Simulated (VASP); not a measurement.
# ZrTi2 (P1) in VASP: a series of runs

ZrTi2 is run at these levels: PBEsol; tasks: single point.

Program: VASP 6.6.1. These are calculated values, not measurements. Logs are shortened: lines on timing, memory, paths and dates and some standing lists are left out, and cuts for length are marked.

**1. The cell of the first run**

The typed cell holds 3 atoms: a = 4.696 Å, b = 4.765 Å, c = 2.899 Å, α = 90.14°, β = 89.54°, γ = 120.88°.

**2. Single point, PBEsol**

INCAR

```
SYSTEM = ZrTi2
PREC     = Accurate       ! precision mode
ENCUT    = 520            ! plane-wave cutoff, eV
EDIFF    = 1E-6           ! SCF threshold, eV
ISMEAR   = 1              ! smearing method
SIGMA    = 0.05           ! smearing width, eV
LREAL    = .False.        ! projectors in reciprocal space
LASPH    = .True.         ! aspherical terms in the spheres
NELM     = 100            ! most SCF steps
ALGO     = Normal         ! electronic algorithm
ISIF     = 2              ! what is computed and relaxed
LWAVE    = .False.        ! write WAVECAR
LCHARG   = .False.        ! write CHGCAR
GGA      = PS             ! functional
NBANDS   = 25             ! bands
```

KPOINTS

```
Automatic mesh
0
Gamma
  5 5 7
  0 0 0
```

POSCAR

```
ZrTi2
1.0
    4.6958973143     -0.0562060098      0.0187186978
   -2.3966222630      4.1188522743     -0.0056605342
    0.0119001001      0.0027154591      2.8989422614
Zr Ti
1 2
Direct
    0.9901800000      0.9909500000      0.9982100000
    0.6682100000      0.3380200000      0.5016300000
    0.3365000000      0.6670100000      0.4956000000
```

Potentials or basis: VASP PAW PBE potentials, release 64 (Zr_sv, Ti_sv).

Run with:

```bash
$ cat potpaw_PBE.64/Zr_sv/POTCAR potpaw_PBE.64/Ti_sv/POTCAR > POTCAR
$ mpirun -np 1 vasp_std > vasp.out
```

OUTCAR:

```text
SYSTEM = ZrTi2
   PREC = Accurate
   ENCUT = 520
   EDIFF = 1E-6
   ISMEAR = 1
   LREAL = .False.
   LASPH = .True.
   NELM = 100
   ISIF = 2
   GGA = PS

 ion  position               nearest neighbor table
   1  0.990  0.991  0.998-   3 2.99   3 3.02   2 3.04   2 3.04   2 3.08   2 3.11   2 3.11   3 3.11
                             2 3.12   3 3.12   3 3.12   3 3.12
   2  0.668  0.338  0.502-   3 2.69   3 2.72   3 2.75   1 3.04   1 3.04   1 3.08   1 3.11   1 3.11
                             1 3.12
   3  0.337  0.667  0.496-   2 2.69   2 2.72   2 2.75   1 2.99   1 3.02   1 3.11   1 3.12   1 3.12
                             1 3.12

  LATTYP: Found a triclinic cell.
 ALAT       =     5.5718308955
 B/A-ratio  =     1.4684726003
 C/A-ratio  =     0.5202900110
 COS(alpha) =     0.0017919105
 COS(beta)  =     0.5182008664
 COS(gamma) =     0.7452241088

  Lattice vectors:

 A1 = (   2.3847221629,  -4.1215677334,  -2.8932817272)
 A2 = (   0.0973472117,  -8.1814985388,  -0.0073976294)
 A3 = (  -0.0119001001,  -0.0027154591,  -2.8989422614)

Analysis of symmetry for initial positions (statically):
=====================================================================
 Subroutine PRICEL returns:
 Original cell was already a primitive cell.

 Routine SETGRP: Setting up the symmetry group for a
 triclinic supercell.

 Subroutine GETGRP returns: Found  1 space group operations
 (whereof  1 operations were pure point group operations)
 out of a pool of  2 trial point group operations.

The static configuration has the point symmetry C_1 .

Analysis of symmetry for dynamics (positions and initial velocities):
=====================================================================
 Subroutine PRICEL returns:
 Original cell was already a primitive cell.

 Routine SETGRP: Setting up the symmetry group for a
 triclinic supercell.

 Subroutine GETGRP returns: Found  1 space group operations
 (whereof  1 operations were pure point group operations)
 out of a pool of  2 trial point group operations.

The dynamic configuration has the point symmetry C_1 .

 Subroutine INISYM returns: Found  1 space group operations
 (whereof  1 operations are pure point group operations),
 and found     1 'primitive' translations

----------------------------------------------------------------------------------------

                                     Primitive cell

  volume of cell :      55.6790

[... 89 lines left out ...]
   NELM   =    100;   NELMIN=  2; NELMDL= -5     # of ELM steps
   EDIFF  = 0.1E-05   stopping-criterion for ELM
   LREAL  =      F    real-space projection
   EDIFFG = 0.1E-04   stopping-criterion for IOM
   NSW    =      0    number of steps for IOM
   IBRION =     -1    ionic relax: 0-MD 1-quasi-New 2-CG
   NFREE  =      0    steps in history (QN), initial steepest desc. (CG)
   ISIF   =      2    stress and relaxation
   ISYM   =      2    0-nonsym 1-usesym 2-fastsym
   POTIM  = 0.5000    time-step for ionic-motion
   TEBEG  =    0.0;   TEEND  =   0.0 temperature during run
   PSTRESS=    0.0 pullay stress
   NELECT =      36.0000    total number of electrons
   NUPDOWN=      -1.0000    fix difference up-down
   EMIN   =  10.00;   EMAX   =-10.00  energy-range for DOS
   EFERMI =   0.00;   METHOD = LEGACY
   ISMEAR =     1;   SIGMA  =   0.05  broadening in eV -4-tet -1-fermi 0-gaus
   EFERMI_NEDOS =   21; number of points for ismear=-14 and -15
   IALGO  =     38    algorithm
   IMIX   =      4    mixing-type and parameters
     AMIX     =   0.40;   BMIX     =  1.00
     AMIX_MAG =   1.60;   BMIX_MAG =  1.00
  volume/ion in A,a.u.               =      18.56       125.25
  Fermi-wavevector in a.u.,A,eV,Ry     =   1.415615  2.675124 27.265605  2.003965
  Thomas-Fermi vector in A             =   2.537035
   LORBIT       =      0    0 simple, 1 ext, 2 COOP (PROOUT), +10 PAW based schemes
   GGA     = PS    functional components
   LHFCALC =     F    Hartree Fock is set to
   AEXX    =    0.0000 exact exchange contribution
   IVDW    =     0    specifies the selected vdW correction
   LEPSILON=     F    determine dielectric tensor
   LRPA    =     F    only Hartree local field effects (RPA)
 non-spin polarized calculation
 Methfessel and Paxton  Order N= 1 SIGMA  =   0.05
  energy-cutoff  :      520.00
  volume of cell :       55.68
 maximum number of plane-waves:      1513
   NGX = 17   NGY = 17   NGZ = 11

 number of electron      36.0000003 magnetization

 Free energy of the ion-electron system (eV)
  ---------------------------------------------------
  ext. energy  EPLUGINS =         0.00000000
  ---------------------------------------------------
  free energy    TOTEN  =       -25.64448357 eV

  energy without entropy =      -25.64478574  energy(sigma->0) =      -25.64458429

 E-fermi :   8.8327     XC(G=0): -11.6514

 val. band max:        8.8161198540   @ k =  -0.4000  -0.4000   0.4286
 cond. band min:       8.8365745315   @ k =   0.4000   0.2000   0.4286
 fundamental gap:      0.0204546775
 Fermi energy:         8.8326500891

 k-point     1 :       0.0000    0.0000    0.0000
  band No.  band energies     occupation
      1     -47.6138      2.00000
      2     -47.4793      2.00000
      3     -39.5214      2.00000
      4     -24.1394      2.00000
      5     -24.1188      2.00000
      6     -23.7800      2.00000
[... 661 lines left out ...]
     24      11.1128      0.00000
     25      11.4751      0.00000

 [... further k-points ...]

------------------------ aborting loop because EDIFF is reached ----------------------------------------

  FORCE on cell =-STRESS in cart. coord.  units (eV):
  Direction    XX          YY          ZZ          XY          YZ          ZX
  --------------------------------------------------------------------------------------
  -------------------------------------------------------------------------------------
  Total       -0.5793690     -0.7760028      1.6592436      0.5199291     -0.0422839     -0.1325179
  in kB      -16.6714822    -22.3296664     47.7451304     14.9610843     -1.2167280     -3.8132342
  external PRESSURE =       2.9146606 kB  Pullay stress =       0.0000000 kB

 VOLUME and BASIS-vectors are now :
 -----------------------------------------------------------------------------
  energy-cutoff  :      520.00
  volume of cell :       55.68
      direct lattice vectors                 reciprocal lattice vectors
     4.695897314 -0.056206010  0.018718698     0.214449328  0.124779515 -0.000997192
    -2.396622263  4.118852274 -0.005660534     0.002927293  0.244489043 -0.000241031
     0.011900100  0.002715459  2.898942261    -0.001379000 -0.000328317  0.344959372

 POSITION                                       TOTAL-FORCE (eV/Angst)
 -----------------------------------------------------------------------------------
      2.28673      4.02863      2.90668         0.133018      0.186654      0.001180
      2.33371      1.35606      1.46479         0.019494     -0.083485     -0.019863
     -0.01250      2.72975      1.43924        -0.152512     -0.103169      0.018683
 -----------------------------------------------------------------------------------
    total drift:                               -0.000073     -0.000077      0.000064

  FREE ENERGIE OF THE ION-ELECTRON SYSTEM (eV)
  ---------------------------------------------------
  free  energy   TOTEN  =       -25.6444835736 eV

  energy  without entropy=      -25.6447857355  energy(sigma->0) =      -25.64458429
```

stdout:

```text
POSCAR found type information on POSCAR ZrTi
 POSCAR found :  2 types and       3 ions
 scaLAPACK will be used
 -----------------------------------------------------------------------------
|                                                                             |
|                                                                             |
|     You enforced a specific xc type in the INCAR file but a different       |
|     I HOPE YOU KNOW WHAT YOU ARE DOING!                                     |
|                                                                             |
 -----------------------------------------------------------------------------

 LDA part: xc-table for (Slater+PW92), standard interpolation
 POSCAR, INCAR and KPOINTS ok, starting setup
 FFT: planning ... GRIDC
 FFT: planning ... GRID_SOFT
 FFT: planning ... GRID
 WAVECAR not read
 entering main loop
```

It took 77 s on 1 thread of AMD EPYC 9R45 (Zen 5), shared host; peak memory 0.23 GiB.

What came out:

| Item | Value |
| --- | --- |
| Free energy | -25.6445 eV |
| Pressure | 0.3 GPa |
| Largest force | 0.229 eV/Å |
| Band gap on the k mesh | zero (band 18 reaches 8.98 eV, above the bottom of band 19 at 8.68 eV) |

Forces in eV/Å, atoms in the order of the input:
```
Zr   0.133  0.187  0.001
Ti   0.019 -0.083 -0.020
Ti  -0.153 -0.103  0.019
```

Stress tensor (GPa, compression positive):
```
-1.67  1.50 -0.38
 1.50 -2.23 -0.12
-0.38 -0.12  4.77
```

Levels at points of the mesh, in eV from the Fermi level:
```
           k point  band 16  band 17  band 18  band 19  band 20  band 21
(0.00, 0.00, 0.00)    -0.94    -0.42    -0.19    -0.16     0.72     1.24
```

Caveat: the PAW data sets were made with another functional, which shifts forces and pressure a little.

**3. Single point, PBEsol**

This run uses another cell than the first one, of 18.65 Å³/atom, 1.005 times its volume.

INCAR

```
SYSTEM = ZrTi2
PREC     = Accurate       ! precision mode
ENCUT    = 520            ! plane-wave cutoff, eV
EDIFF    = 1E-6           ! SCF threshold, eV
ISMEAR   = 1              ! smearing method
SIGMA    = 0.05           ! smearing width, eV
LREAL    = .FALSE.        ! projectors in reciprocal space
LASPH    = .TRUE.         ! aspherical terms in the spheres
NELM     = 100            ! most SCF steps
ALGO     = Normal         ! electronic algorithm
ISIF     = 2              ! what is computed and relaxed
LWAVE    = .FALSE.        ! write WAVECAR
LCHARG   = .FALSE.        ! write CHGCAR
GGA      = PS             ! functional
NBANDS   = 25             ! bands
```

KPOINTS

```
regular mesh
0
G
  5 5 7
  0 0 0
```

POSCAR

```
ZrTi2
1.0
    4.7037500000     -0.0563000000      0.0187500000
   -2.4006300000      4.1257400000     -0.0056700000
    0.0119200000      0.0027200000      2.9037900000
Zr Ti
1 2
Direct
    0.9901800000      0.9909500000      0.9982100000
    0.6682100000      0.3380200000      0.5016300000
    0.3365000000      0.6670100000      0.4956000000
```

Potentials or basis: VASP PAW PBE potentials, release 64 (Zr_sv, Ti_sv).

Run with:

```bash
$ cat potpaw_PBE.64/Zr_sv/POTCAR potpaw_PBE.64/Ti_sv/POTCAR > POTCAR
$ mpirun -np 1 vasp_std > vasp.out
```

It took 78 s on 1 thread of AMD EPYC 9R45 (Zen 5), shared host; peak memory 0.23 GiB.

It converged, with:

```
Free energy            : -25.6446 eV
Pressure               : -0.3 GPa
Largest force          : 0.224 eV/Å
Band gap on the k mesh : zero (band 18 reaches 8.92 eV, above the bottom of band 19 at 8.62 eV)
```

Forces on the atoms (eV/Å):
```
Zr   0.130  0.182  0.001
Ti   0.019 -0.080 -0.020
Ti  -0.149 -0.102  0.019
```

Stress tensor (GPa, compression positive):
```
-2.21  1.48 -0.38
 1.48 -2.78 -0.12
-0.38 -0.12  4.17
```

Levels at points of the mesh, in eV from the Fermi level:
```tsv
k point	band 16	band 17	band 18	band 19	band 20	band 21
(0.00, 0.00, 0.00)	-0.94	-0.42	-0.19	-0.16	0.71	1.23
```

Caveat: the PAW data sets were made with another functional, which shifts forces and pressure a little.

**4. Single point, PBEsol**

This run uses another cell than the first one, of 18.65 Å³/atom, 1.005 times its volume.

INCAR

```
PREC = Accurate
ENCUT = 520
EDIFF = 1E-7
ISMEAR = 1
SIGMA = 0.05
LREAL = False
LASPH = True
NELM = 80
ALGO = Normal
ISIF = 2
LWAVE = False
LCHARG = False
GGA = PS
NBANDS = 25
```

KPOINTS

```
regular mesh
0
Gamma
  5 5 7
```

POSCAR, as its differences from that of step 3:

```diff
@@ -9,3 +9,3 @@
     0.9901800000      0.9909500000      0.9982100000
-    0.6682100000      0.3380200000      0.5016300000
+    0.6688328560      0.3392404044      0.5016283612
     0.3365000000      0.6670100000      0.4956000000
```

Run with:

```bash
$ cat potpaw_PBE.64/Zr_sv/POTCAR potpaw_PBE.64/Ti_sv/POTCAR > POTCAR
$ mpirun -np 1 vasp_std > vasp.out
```

It took 78 s on 1 thread of AMD EPYC 9R45 (Zen 5), shared host; peak memory 0.23 GiB.

It converged, with:

| Item | Value |
| --- | --- |
| Free energy | -25.6442 eV |
| Pressure | -0.3 GPa |
| Largest force | 0.233 eV/Å |
| Band gap on the k mesh | zero (band 18 reaches 8.92 eV, above the bottom of band 19 at 8.62 eV) |

Forces in eV/Å, atoms in the order of the input:
```
Zr   0.130  0.193  0.001
Ti   0.020 -0.093 -0.020
Ti  -0.149 -0.100  0.019
```

Stress tensor (GPa, compression positive):
```
-2.23  1.47 -0.38
 1.47 -2.72 -0.12
-0.38 -0.12  4.18
```

Levels at points of the mesh, in eV from the Fermi level:
```csv
k point,band 16,band 17,band 18,band 19,band 20,band 21
"(0.00, 0.00, 0.00)",-0.93,-0.42,-0.19,-0.16,0.71,1.23
```

Caveat: the PAW data sets were made with another functional, which shifts forces and pressure a little.

**5. Single point, PBEsol**

This run uses another cell than the first one, of 18.65 Å³/atom, 1.005 times its volume.

INCAR

```
SYSTEM = ZrTi2
ALGO = Normal
EDIFF = 1E-6
ENCUT = 520
GGA = PS
ISIF = 2
ISMEAR = 1
LASPH = .True.
LCHARG = .False.
LREAL = .False.
LWAVE = .False.
NBANDS = 25
NELM = 60
PREC = Accurate
SIGMA = 0.05
```

KPOINTS

```
k-points
0
Gamma
  5 5 7
  0 0 0
```

POSCAR, as its differences from that of step 4:

```diff
@@ -9,3 +9,3 @@
     0.9901800000      0.9909500000      0.9982100000
-    0.6688328560      0.3392404044      0.5016283612
+    0.6675871440      0.3367995956      0.5016316388
     0.3365000000      0.6670100000      0.4956000000
```

Run with:

```bash
$ cat potpaw_PBE.64/Zr_sv/POTCAR potpaw_PBE.64/Ti_sv/POTCAR > POTCAR
$ mpirun -np 1 vasp_std > vasp.out
```

Run time: 78 s. Hardware: 1 thread of AMD EPYC 9R45 (Zen 5), shared host; peak memory 0.23 GiB.

It converged, with:

| Item | Value |
| --- | --- |
| Free energy | -25.6450 eV |
| Pressure | -0.3 GPa |
| Largest force | 0.216 eV/Å |
| Band gap on the k mesh | zero (band 18 reaches 8.92 eV, above the bottom of band 19 at 8.62 eV) |

Forces on the atoms (eV/Å):
```
Zr   0.131  0.172  0.001
Ti   0.018 -0.069 -0.020
Ti  -0.149 -0.102  0.019
```

Stress tensor (GPa, compression positive):
```
-2.19  1.50 -0.38
 1.50 -2.83 -0.12
-0.38 -0.12  4.18
```

Levels at points of the mesh, in eV from the Fermi level:
| k point | band 14 | band 15 | band 16 | band 17 | band 18 | band 19 | band 20 | band 21 | band 22 | band 23 |
| --- | --- | --- | --- | --- | --- | --- | --- | --- | --- | --- |
| (0.00, 0.00, 0.00) | -2.28 | -1.13 | -0.94 | -0.42 | -0.19 | -0.16 | 0.71 | 1.23 | 1.55 | 1.71 |

Caveat: the PAW data sets were made with another functional, which shifts forces and pressure a little.
